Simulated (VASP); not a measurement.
# Sr2CaTeO6 (P2_1/c) in VASP: single point with PBEsol

Aim: the single point of Sr2CaTeO6 with PBEsol.

All numbers are computed with VASP 6.6.1; they aren't measurements. Logs are shortened: lines on timing, memory, paths and dates and some standing lists are left out, and cuts for length are marked.

## Step 1: The cell of the first run

Symmetry: P2_1/c, No. 14, monoclinic system. The conventional cell has a = 5.767 Å, b = 5.853 Å, c = 9.998 Å, α = 90.00°, β = 125.01°, γ = 90.00°. Sr (site symmetry 1) has 12 O at 2.51 to 3.55 Å and 3 Ca at 3.38 to 3.58 Å and 3 Te at 3.39 to 3.59 Å within 3.6 Å. Within 3.0 Å of Ca (site symmetry -1) lie 6 O at 2.27 to 2.29 Å. Within 2.6 Å of Te (site symmetry -1) lie 6 O at 1.94 Å. Within 2.6 Å of O (site symmetry 1) lie 1 Te at 1.94 Å and 1 Ca at 2.29 Å and 1 Sr at 2.53 Å. O (site symmetry 1) has 1 Te at 1.94 Å and 1 Ca at 2.27 Å and 1 Sr at 2.53 Å within 2.6 Å. O (site symmetry 1) has 1 Te at 1.94 Å and 1 Ca at 2.27 Å and 2 Sr at 2.51 to 2.60 Å and 4 O at 2.72 to 2.76 Å within 2.8 Å.

## Step 2: Single point, PBEsol

INCAR

```
SYSTEM = Sr2CaTeO6
PREC = Accurate
ENCUT = 520
EDIFF = 1E-6
ISMEAR = 0
SIGMA = 0.02
LREAL = Auto
LASPH = .True.
NELM = 100
ALGO = Normal
ISIF = 2
LWAVE = .False.
LCHARG = .False.
GGA = PS
NBANDS = 88
```

KPOINTS

```
regular mesh
0
Gamma
  6 4 4
  0 0 0
```

POSCAR

```
Sr2CaTeO6
1.0
    5.7666982798      0.0000000000      0.0012602598
    0.0000000000      5.8534094539      0.0000000000
   -5.7371713195      0.0000000000      8.1881769152
Sr Ca Te O
4 2 2 12
Direct
    0.2590553848      0.4605246996      0.7495117339
    0.7409446152      0.9605246996      0.7504882661
    0.7409446152      0.5394753004      0.2504882661
    0.2590553848      0.0394753004      0.2495117339
    0.0000000000      0.5000000000      0.0000000000
    0.0000000000      0.0000000000      0.5000000000
    0.5000000000      0.0000000000      0.0000000000
    0.5000000000      0.5000000000      0.5000000000
    0.3587187222      0.2680418295      0.0466775058
    0.6412812778      0.7680418295      0.4533224942
    0.6412812778      0.7319581705      0.9533224942
    0.3587187222      0.2319581705      0.5466775058
    0.2717291780      0.8075814776      0.0397128112
    0.7282708220      0.3075814776      0.4602871888
    0.7282708220      0.1924185224      0.9602871888
    0.2717291780      0.6924185224      0.5397128112
    0.1902139059      0.0261210960      0.7711898891
    0.8097860941      0.5261210960      0.7288101109
    0.8097860941      0.9738789040      0.2288101109
    0.1902139059      0.4738789040      0.2711898891
```

Potentials or basis: VASP PAW PBE potentials, release 64 (Sr_sv, Ca_sv, Te, O).

Command:

```sh
> cat potpaw_PBE.64/Sr_sv/POTCAR potpaw_PBE.64/Ca_sv/POTCAR potpaw_PBE.64/Te/POTCAR potpaw_PBE.64/O/POTCAR > POTCAR
> mpirun -np 1 vasp_std > vasp.out
```

OUTCAR:

```text
SYSTEM = Sr2CaTeO6
   PREC = Accurate
   ENCUT = 520
   EDIFF = 1E-6
   ISMEAR = 0
   LREAL = Auto
   LASPH = .True.
   NELM = 100
   ISIF = 2
   GGA = PS

 ion  position               nearest neighbor table
   1  0.259  0.461  0.750-  18 2.51  11 2.53  16 2.53  17 2.60  12 2.75  15 2.77  14 2.89   9 2.91
                            18 3.32  17 3.36   6 3.38   7 3.39   8 3.49   5 3.51  13 3.51  10 3.55
   2  0.741  0.961  0.750-  17 2.51  12 2.53  15 2.53  18 2.60  11 2.75  16 2.77  13 2.89  10 2.91
                            17 3.32  18 3.36   5 3.38   8 3.39   7 3.49   6 3.51  14 3.51   9 3.55
   3  0.741  0.539  0.250-  20 2.51   9 2.53  14 2.53  19 2.60  10 2.75  13 2.77  16 2.89  11 2.91
                            20 3.32  19 3.36   6 3.38   7 3.39   8 3.49   5 3.51  15 3.51  12 3.55
   4  0.259  0.039  0.250-  19 2.51  10 2.53  13 2.53  20 2.60   9 2.75  14 2.77  15 2.89  12 2.91
                            19 3.32  20 3.36   5 3.38   8 3.39   7 3.49   6 3.51  16 3.51  11 3.55
   5  0.000  0.500  0.000-  13 2.27  15 2.27  18 2.27  20 2.27   9 2.29  11 2.29   2 3.38   4 3.38
                             3 3.51   1 3.51   1 3.58   3 3.58   2 3.76   4 3.76
   6  0.000  0.000  0.500-  14 2.27  16 2.27  17 2.27  19 2.27  10 2.29  12 2.29   1 3.38   3 3.38
                             2 3.51   4 3.51   4 3.58   2 3.58   1 3.76   3 3.76
   7  0.500  0.000  0.000-  13 1.94  15 1.94  17 1.94  19 1.94   9 1.94  11 1.94   1 3.39   3 3.39
                             2 3.49   4 3.49   4 3.59   2 3.59   1 3.77   3 3.77
   8  0.500  0.500  0.500-  14 1.94  16 1.94  18 1.94  20 1.94  10 1.94  12 1.94   2 3.39   4 3.39
                             3 3.49   1 3.49   1 3.59   3 3.59   2 3.77   4 3.77
   9  0.359  0.268  0.047-   7 1.94   5 2.29   3 2.53   4 2.75   1 2.91   2 3.55
  10  0.641  0.768  0.453-   8 1.94   6 2.29   4 2.53   3 2.75   2 2.91   1 3.55
  11  0.641  0.732  0.953-   7 1.94   5 2.29   1 2.53   2 2.75   3 2.91   4 3.55
  12  0.359  0.232  0.547-   8 1.94   6 2.29   2 2.53   1 2.75   4 2.91   3 3.55
  13  0.272  0.808  0.040-   7 1.94   5 2.27   4 2.53   3 2.77   2 2.89   1 3.51
  14  0.728  0.308  0.460-   8 1.94   6 2.27   3 2.53   4 2.77   1 2.89   2 3.51
  15  0.728  0.192  0.960-   7 1.94   5 2.27   2 2.53   1 2.77   4 2.89   3 3.51
  16  0.272  0.692  0.540-   8 1.94   6 2.27   1 2.53   2 2.77   3 2.89   4 3.51
  17  0.190  0.026  0.771-   7 1.94   6 2.27   2 2.51   1 2.60   2 3.32   1 3.36
  18  0.810  0.526  0.729-   8 1.94   5 2.27   1 2.51   2 2.60   1 3.32   2 3.36
  19  0.810  0.974  0.229-   7 1.94   6 2.27   4 2.51   3 2.60   4 3.32   3 3.36
  20  0.190  0.474  0.271-   8 1.94   5 2.27   3 2.51   4 2.60   3 3.32   4 3.36

  LATTYP: Found a simple monoclinic cell.
 ALAT       =     5.7666984175
 B/A-ratio  =     1.0150365131
 C/A-ratio  =     1.4201350255
 COS(beta)  =    -0.0038240092

  Lattice vectors:

 A1 = (   5.7666982798,   0.0000000000,   0.0012602598)
 A2 = (   0.0000000000,  -5.8534094539,   0.0000000000)
 A3 = (  -0.0295269603,   0.0000000000,  -8.1894371750)

Analysis of symmetry for initial positions (statically):
=====================================================================
 Subroutine PRICEL returns:
 Original cell was already a primitive cell.

 Routine SETGRP: Setting up the symmetry group for a
 simple monoclinic supercell.

 Subroutine GETGRP returns: Found  4 space group operations
 (whereof  2 operations were pure point group operations)
 out of a pool of  4 trial point group operations.

The static configuration has the point symmetry S_2 .
 The point group associated with its full space group is C_2h.

Analysis of symmetry for dynamics (positions and initial velocities):
=====================================================================
 Subroutine PRICEL returns:
 Original cell was already a primitive cell.

 Routine SETGRP: Setting up the symmetry group for a
 simple monoclinic supercell.

 Subroutine GETGRP returns: Found  4 space group operations
 (whereof  2 operations were pure point group operations)
 out of a pool of  4 trial point group operations.

The dynamic configuration has the point symmetry S_2 .
 The point group associated with its full space group is C_2h.

 Subroutine INISYM returns: Found  4 space group operations
 (whereof  2 operations are pure point group operations),
 and found     1 'primitive' translations

----------------------------------------------------------------------------------------

                                     Primitive cell

  volume of cell :     276.4330

  direct lattice vectors                    reciprocal lattice vectors
     5.766698280  0.000000000  0.001260260     0.173382905  0.000000000  0.121483383
     0.000000000  5.853409454  0.000000000     0.000000000  0.170840603  0.000000000
    -5.737171319  0.000000000  8.188176915    -0.000026686  0.000000000  0.122108610

  length of vectors
     5.766698418  5.853409454  9.998068611     0.211706977  0.170840603  0.122108613
[... 63 lines left out ...]

  Shift w.r.t. Gamma in fractional coordinates (k-lattice)
     0.000000000  0.000000000  0.000000000

 Subroutine IBZKPT returns following result:
 ===========================================

 Found     42 irreducible k-points:

 Following reciprocal coordinates:
            Coordinates               Weight
  0.000000  0.000000  0.000000      1.000000
  0.166667  0.000000 -0.000000      2.000000
  0.333333  0.000000  0.000000      2.000000
  0.500000  0.000000  0.000000      1.000000
  0.000000  0.250000  0.000000      2.000000
  0.166667  0.250000 -0.000000      4.000000
[... 16 lines left out ...]
 -0.333333  0.250000  0.250000      4.000000
 -0.166667  0.250000  0.250000      4.000000
 [... further k-points ...]
   k-points           NKPTS =     42   k-points in BZ     NKDIM =     42   number of bands    NBANDS=     88
   number of dos      NEDOS =    301   number of ions     NIONS =     20
   total plane-waves  NPLWV = 184320
   dimension x,y,z NGX =    48 NGY =   48 NGZ =   80
   dimension x,y,z NGXF=    96 NGYF=   96 NGZF=  160
   ions per type =               4   2   2  12
   NGX,Y,Z   is equivalent  to a cutoff of  13.84, 13.63, 13.30 a.u.
   NGXF,Y,Z  is equivalent  to a cutoff of  27.68, 27.27, 26.60 a.u.
 SYSTEM =  Sr2CaTeO6
   PREC   = accura    normal or accurate (medium, high low for compatibility)
   ISTART =      0    job   : 0-new  1-cont  2-samecut
   ICHARG =      2    charge: 1-file 2-atom 10-const
   ISPIN  =      1    spin polarized calculation?
   LNONCOLLINEAR =      F non collinear calculations
   LSORBIT =      F    spin-orbit coupling
   LASPH  =      T    aspherical Exc in radial PAW
   ENCUT  =  520.0 eV  38.22 Ry    6.18 a.u.  10.72 10.88 18.59*2*pi/ulx,y,z
   NELM   =    100;   NELMIN=  2; NELMDL= -5     # of ELM steps
   EDIFF  = 0.1E-05   stopping-criterion for ELM
   LREAL  =      T    real-space projection
   EDIFFG = 0.1E-04   stopping-criterion for IOM
   NSW    =      0    number of steps for IOM
   IBRION =     -1    ionic relax: 0-MD 1-quasi-New 2-CG
   NFREE  =      0    steps in history (QN), initial steepest desc. (CG)
   ISIF   =      2    stress and relaxation
   ISYM   =      2    0-nonsym 1-usesym 2-fastsym
   POTIM  = 0.5000    time-step for ionic-motion
   TEBEG  =    0.0;   TEEND  =   0.0 temperature during run
   PSTRESS=    0.0 pullay stress
   NELECT =     144.0000    total number of electrons
   NUPDOWN=      -1.0000    fix difference up-down
   EMIN   =  10.00;   EMAX   =-10.00  energy-range for DOS
   EFERMI =   0.00;   METHOD = LEGACY
   ISMEAR =     0;   SIGMA  =   0.02  broadening in eV -4-tet -1-fermi 0-gaus
   EFERMI_NEDOS =   21; number of points for ismear=-14 and -15
   IALGO  =     38    algorithm
   IMIX   =      4    mixing-type and parameters
     AMIX     =   0.40;   BMIX     =  1.00
     AMIX_MAG =   1.60;   BMIX_MAG =  1.00
  volume/ion in A,a.u.               =      13.82        93.27
  Fermi-wavevector in a.u.,A,eV,Ry     =   1.317242  2.489227 23.607845  1.735128
  Thomas-Fermi vector in A             =   2.447297
   LORBIT       =      0    0 simple, 1 ext, 2 COOP (PROOUT), +10 PAW based schemes
   GGA     = PS    functional components
   LHFCALC =     F    Hartree Fock is set to
   AEXX    =    0.0000 exact exchange contribution
   IVDW    =     0    specifies the selected vdW correction
   LEPSILON=     F    determine dielectric tensor
   LRPA    =     F    only Hartree local field effects (RPA)
 non-spin polarized calculation
 Gauss-broadening in eV      SIGMA  =   0.02
  energy-cutoff  :      520.00
  volume of cell :      276.43
 maximum number of plane-waves:      7474
 NGX is ok and might be reduce to    48
   NGX = 21   NGY = 21   NGZ = 37

 number of electron     144.0000025 magnetization

 Free energy of the ion-electron system (eV)
  ---------------------------------------------------
  ext. energy  EPLUGINS =         0.00000000
  ---------------------------------------------------
  free energy    TOTEN  =      -130.54430158 eV

  energy without entropy =     -130.54430158  energy(sigma->0) =     -130.54430158

 E-fermi :   3.0312     XC(G=0): -10.7404

 val. band max:        2.8794842879   @ k =   0.5000   0.0000   0.0000
 cond. band min:       6.3535530128   @ k =   0.0000   0.0000   0.0000
 fundamental gap:      3.4740687249
 Fermi energy:         3.0312456241

 k-point     1 :       0.0000    0.0000    0.0000
  band No.  band energies     occupation
      1     -34.0834      2.00000
      2     -34.0829      2.00000
      3     -29.2052      2.00000
      4     -29.1933      2.00000
      5     -29.1781      2.00000
      6     -29.1680      2.00000
[... 2077 lines left out ...]
     83      10.0250      0.00000
     84      10.3450      0.00000

 [... further k-points ...]

 [bands above 84 left out]

------------------------ aborting loop because EDIFF is reached ----------------------------------------

  FORCE on cell =-STRESS in cart. coord.  units (eV):
  Direction    XX          YY          ZZ          XY          YZ          ZX
  --------------------------------------------------------------------------------------
  -------------------------------------------------------------------------------------
  Total        1.0369591      1.0261652      1.0046270      0.0000000      0.0000000     -0.0062968
  in kB        6.0101094      5.9475487      5.8227158      0.0000000      0.0000000     -0.0364954
  external PRESSURE =       5.9267913 kB  Pullay stress =       0.0000000 kB

 VOLUME and BASIS-vectors are now :
 -----------------------------------------------------------------------------
  energy-cutoff  :      520.00
  volume of cell :      276.43
      direct lattice vectors                 reciprocal lattice vectors
     5.766698280  0.000000000  0.001260260     0.173382905  0.000000000  0.121483383
     0.000000000  5.853409454  0.000000000     0.000000000  0.170840603  0.000000000
    -5.737171319  0.000000000  8.188176915    -0.000026686  0.000000000  0.122108610

 POSITION                                       TOTAL-FORCE (eV/Angst)
 -----------------------------------------------------------------------------------
     -2.80618      2.69564      6.13746         0.000732      0.000355      0.001543
     -0.03288      5.62234      6.14606        -0.000732      0.000355     -0.001543
      2.83571      3.15777      2.05198        -0.000732     -0.000355     -0.001543
      0.06240      0.23107      2.04337         0.000732     -0.000355      0.001543
      0.00000      2.92670      0.00000        -0.000000      0.000000      0.000000
     -2.86859      0.00000      4.09409        -0.000000      0.000000      0.000000
[... 12 lines left out ...]
      3.35707      5.70051      1.87456        -0.005453      0.006652      0.007339
     -0.45896      2.77381      2.22079         0.005453      0.006652     -0.007339
 -----------------------------------------------------------------------------------
    total drift:                                0.000000     -0.000000      0.000000

  FREE ENERGIE OF THE ION-ELECTRON SYSTEM (eV)
  ---------------------------------------------------
  free  energy   TOTEN  =      -130.5443015787 eV

  energy  without entropy=     -130.5443015787  energy(sigma->0) =     -130.54430158
```

Wall time 25 min (1 thread of Intel Xeon 6975P-C (Granite Rapids), shared host); peak memory 0.86 GiB.

What came out:

```yaml
Free_energy: -130.5443 eV
Pressure: 0.6 GPa
Largest_force: 0.015 eV/Å
Band_gap_on_the_k_mesh: 3.47 eV (least direct gap 3.56 eV)
```

Forces in eV/Å, atoms in the order of the input:
```
Sr   0.001  0.000  0.002
Sr  -0.001  0.000 -0.002
Sr  -0.001  0.000 -0.002
Sr   0.001  0.000  0.002
Ca   0.000  0.000  0.000
Ca   0.000  0.000  0.000
Te   0.000  0.000  0.000
Te   0.000  0.000  0.000
O   -0.008  0.003 -0.004
O    0.008  0.003  0.004
O    0.008 -0.003  0.004
O   -0.008 -0.003 -0.004
O   -0.008 -0.012 -0.004
O    0.008 -0.012  0.004
O    0.008  0.012  0.004
O   -0.008  0.012 -0.004
O    0.005 -0.007 -0.007
O   -0.005 -0.007  0.007
O   -0.005  0.007  0.007
O    0.005  0.007 -0.007
```

Levels at points of the mesh, in eV from the valence-band top:
| k point | band 69 | band 70 | band 71 | band 72 | band 73 | band 74 | band 75 | band 76 |
| --- | --- | --- | --- | --- | --- | --- | --- | --- |
| (0.00, 0.00, 0.00) | -0.27 | -0.26 | -0.17 | -0.08 | 3.47 | 3.78 | 6.33 | 6.54 |
| (0.50, 0.00, 0.00) | -0.20 | -0.12 | -0.08 | 0.00 | 4.52 | 4.56 | 5.99 | 6.22 |
| (0.00, 0.50, 0.00) | -0.35 | -0.35 | -0.04 | -0.04 | 4.37 | 4.37 | 6.53 | 6.53 |
| (0.50, 0.50, 0.00) | -0.27 | -0.27 | -0.09 | -0.09 | 4.12 | 4.12 | 6.65 | 6.65 |
| (0.00, 0.00, 0.50) | -0.25 | -0.25 | -0.10 | -0.10 | 3.97 | 3.97 | 6.38 | 6.38 |
| (0.50, 0.00, 0.50) | -0.19 | -0.19 | -0.12 | -0.12 | 4.27 | 4.27 | 6.32 | 6.32 |
| (0.00, 0.50, 0.50) | -0.28 | -0.28 | -0.01 | -0.01 | 4.63 | 4.63 | 6.27 | 6.27 |
| (0.50, 0.50, 0.50) | -0.59 | -0.59 | -0.03 | -0.03 | 3.87 | 3.87 | 6.84 | 6.84 |

Caveat: the PAW data sets were made with another functional, which shifts forces and pressure a little; spin-orbit coupling is left out, which moves the levels of the heavy elements.
